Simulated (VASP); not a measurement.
# TaRu (P4/mmm) in VASP: notebook, part 2 of 2

VASP 6.6.1. Earlier steps stand in the parts before.

## Step 3: Single point, PBEsol, collinear spin, ferromagnetic start (14.09 Å³/atom)

This run uses another cell than the first one, of 14.09 Å³/atom.

INCAR reads:

```
  PREC = Accurate
  ENCUT = 520
  EDIFF = 1E-6
  ISMEAR = 0
  SIGMA = 0.15
  LREAL = F
  LASPH = T
  NELM = 150
  ALGO = Normal
  ISIF = 2
  LWAVE = F
  LCHARG = F
  ISPIN = 2
  MAGMOM = 0 1.05
  LORBIT = 11
  NUPDOWN = 1.05
  LMAXMIX = 4
  GGA = PS
  NBANDS = 24
```

KPOINTS reads:

```
regular mesh
0
Gamma
  16 16 14
```

POSCAR reads:

```
TaRu
1.0
    2.9298552114      0.0000000000      0.0000000000
    0.0000000000      2.9298552114      0.0000000000
    0.0000000000      0.0000000000      3.2823661185
Ta Ru
1 1
Direct
    0.5000000000      0.5000000000      0.5000000000
    0.0000000000      0.0000000000      0.0000000000
```

Potentials or basis: VASP PAW PBE potentials, release 64 (Ta_pv, Ru_pv).

The run is started by

```bash
$ cat potpaw_PBE.64/Ta_pv/POTCAR potpaw_PBE.64/Ru_pv/POTCAR > POTCAR
$ mpirun -np 1 vasp_std > vasp.out
```

It took 1.8 min on 1 thread of Intel Xeon 6975P-C (Granite Rapids), shared host; peak memory 0.44 GiB.

The run converged. Its results:

* Free energy: -22.8160 eV
* Pressure: 33.7 GPa
* Net moment: 1.05 μB per cell
* Site moments: Ta +0.40; Ru +0.47 μB
* Valence electrons inside the program's atomic spheres: Ta 9.11; Ru 12.97

Caveat: the cell stands under pressure; the PAW data sets were made with another functional, which shifts forces and pressure a little; the total moment is fixed, so each spin has its own Fermi level and the state may be an excited one.

## Step 4: Single point, PBEsol, collinear spin, ferromagnetic start (14.79 Å³/atom)

This run uses another cell than the first one, of 14.79 Å³/atom.

INCAR reads:

```
PREC = Accurate
ENCUT = 520
EDIFF = 1E-7
ISMEAR = 0
SIGMA = 0.15
LREAL = F
LASPH = T
NELM = 150
ALGO = Normal
ISIF = 2
LWAVE = F
LCHARG = F
ISPIN = 2
MAGMOM = 0 1.35
LORBIT = 11
NUPDOWN = 1.35
LMAXMIX = 4
GGA = PS
NBANDS = 24
```

KPOINTS reads:

```
Automatic mesh
0
Gamma
  16 16 14
```

POSCAR reads:

```
TaRu
1.0
    2.9773975094      0.0000000000      0.0000000000
    0.0000000000      2.9773975094      0.0000000000
    0.0000000000      0.0000000000      3.3356285553
Ta Ru
1 1
Direct
    0.5000000000      0.5000000000      0.5000000000
    0.0000000000      0.0000000000      0.0000000000
```

Potentials or basis: VASP PAW PBE potentials, release 64 (Ta_pv, Ru_pv).

The run is started by

```bash
$ cat potpaw_PBE.64/Ta_pv/POTCAR potpaw_PBE.64/Ru_pv/POTCAR > POTCAR
$ mpirun -np 1 vasp_std > vasp.out
```

OUTCAR:

```text
PREC = Accurate
   ENCUT = 520
   EDIFF = 1E-7
   ISMEAR = 0
   LREAL = F
   LASPH = T
   NELM = 150
   ISIF = 2
   ISPIN = 2
   LORBIT = 11
   NUPDOWN = 1.35
   GGA = PS

 ion  position               nearest neighbor table
   1  0.500  0.500  0.500-   2 2.69   2 2.69   2 2.69   2 2.69   2 2.69   2 2.69   2 2.69   2 2.69

   2  0.000  0.000  0.000-   1 2.69   1 2.69   1 2.69   1 2.69   1 2.69   1 2.69   1 2.69   1 2.69

  LATTYP: Found a simple tetragonal cell.
 ALAT       =     2.9773975094
 C/A-ratio  =     1.1203168353
[... 1515 lines left out ...]
  external PRESSURE =     170.2934503 kB  Pullay stress =       0.0000000 kB

 VOLUME and BASIS-vectors are now :
 -----------------------------------------------------------------------------
  energy-cutoff  :      520.00
  volume of cell :       29.57
      direct lattice vectors                 reciprocal lattice vectors
     2.977397509  0.000000000  0.000000000     0.335863786  0.000000000  0.000000000
     0.000000000  2.977397509  0.000000000     0.000000000  0.335863786  0.000000000
     0.000000000  0.000000000  3.335628555     0.000000000  0.000000000  0.299793572

 POSITION                                       TOTAL-FORCE (eV/Angst)
 -----------------------------------------------------------------------------------
      1.48870      1.48870      1.66781         0.000000      0.000000      0.000000
      0.00000      0.00000      0.00000         0.000000      0.000000      0.000000
 -----------------------------------------------------------------------------------
    total drift:                                0.000000      0.000000     -0.000000

  FREE ENERGIE OF THE ION-ELECTRON SYSTEM (eV)
  ---------------------------------------------------
  free  energy   TOTEN  =       -22.8418840999 eV

  energy  without entropy=      -22.8249524207  energy(sigma->0) =      -22.83341826

 total charge

# of ion       s       p       d       tot
------------------------------------------
    1        0.396   6.231   2.380   9.007
    2        0.423   6.307   6.137  12.867
--------------------------------------------------
tot          0.818  12.538   8.517  21.873

 magnetization (x)

# of ion       s       p       d       tot
------------------------------------------
    1        0.010   0.030   0.445   0.485
    2        0.019   0.050   0.556   0.626
--------------------------------------------------
tot          0.029   0.080   1.001   1.110
```

OSZICAR:

```text
N       E                     dE             d eps       ncg     rms          rms(c)
DAV:   1     0.234407022595E+03    0.23441E+03   -0.13484E+04 34576   0.109E+03
DAV:   2    -0.180243595442E+02   -0.25243E+03   -0.24405E+03 39504   0.356E+02
DAV:   3    -0.238553356303E+02   -0.58310E+01   -0.58018E+01 42944   0.562E+01
DAV:   4    -0.238779418144E+02   -0.22606E-01   -0.22602E-01 37856   0.379E+00
DAV:   5    -0.238780882703E+02   -0.14646E-03   -0.14645E-03 40640   0.288E-01    0.219E+01
DAV:   6    -0.231551852904E+02    0.72290E+00   -0.25647E+00 40568   0.109E+01    0.929E+00
DAV:   7    -0.230609615272E+02    0.94224E-01   -0.25152E+00 40120   0.812E+00    0.658E+00
DAV:   8    -0.228435141618E+02    0.21745E+00   -0.97999E-01 37568   0.554E+00    0.105E+00
DAV:   9    -0.228430218822E+02    0.49228E-03   -0.94991E-03 39352   0.683E-01    0.543E-01
DAV:  10    -0.228419294355E+02    0.10924E-02   -0.54333E-04 39296   0.189E-01    0.139E-01
DAV:  11    -0.228418717212E+02    0.57714E-04   -0.30342E-04 38768   0.141E-01    0.409E-02
DAV:  12    -0.228418835126E+02   -0.11791E-04   -0.14626E-05 39496   0.309E-02    0.174E-02
DAV:  13    -0.228418844351E+02   -0.92243E-06   -0.18595E-06 40176   0.765E-03    0.760E-03
DAV:  14    -0.228418842783E+02    0.15681E-06   -0.27668E-07 34152   0.309E-03    0.283E-03
DAV:  15    -0.228418841298E+02    0.14850E-06   -0.51040E-08 18120   0.132E-03    0.549E-04
DAV:  16    -0.228418840999E+02    0.29837E-07   -0.47475E-09 17800   0.449E-04
   1 F= -.22841884E+02 E0= -.22833418E+02  d E =-.169317E-01  mag=     1.3500
```

Wall time 3 min (1 thread of Intel Xeon 6975P-C, shared host); peak memory 0.47 GiB.

Results:

| Quantity | Value |
| --- | --- |
| Free energy | -22.8419 eV |
| Pressure | 17.0 GPa |
| Net moment | 1.35 μB per cell |
| Site moments | Ta +0.48; Ru +0.63 μB |
| Valence electrons inside the program's atomic spheres | Ta 9.01; Ru 12.87 |

Caveat: the cell stands under pressure; the PAW data sets were made with another functional, which shifts forces and pressure a little; the total moment is fixed, so each spin has its own Fermi level and the state may be an excited one.

## Step 5: Overview

```tsv
fixed moment (μB)	cell	pressure (GPa)	moment (μB)
1.35	a = 3.068, b = 3.068, c = 3.437 Å, 2 atoms	-8.2	1.35
1.05	a = 2.930, b = 2.930, c = 3.282 Å, 2 atoms	33.7	1.05
1.35	a = 2.977, b = 2.977, c = 3.336 Å, 2 atoms	17.0	1.35
```

Alike in all rows: task single point; level PBEsol; potentials or basis VASP PAW PBE potentials, release 64 (Ta_pv, Ru_pv); spin collinear, ferromagnetic start; k mesh 16 × 16 × 14; cutoff (eV) 520; smearing gaussian 0.15 eV.

Caveats: the PAW data sets were made with another functional, which shifts forces and pressure a little; the total moment is fixed, so each spin has its own Fermi level and the state may be an excited one; the cell stands under pressure (at least some runs); the cell stands under tension (at least some runs).

Total energies depend on the potentials used, so only differences within one code and one set of settings carry meaning.
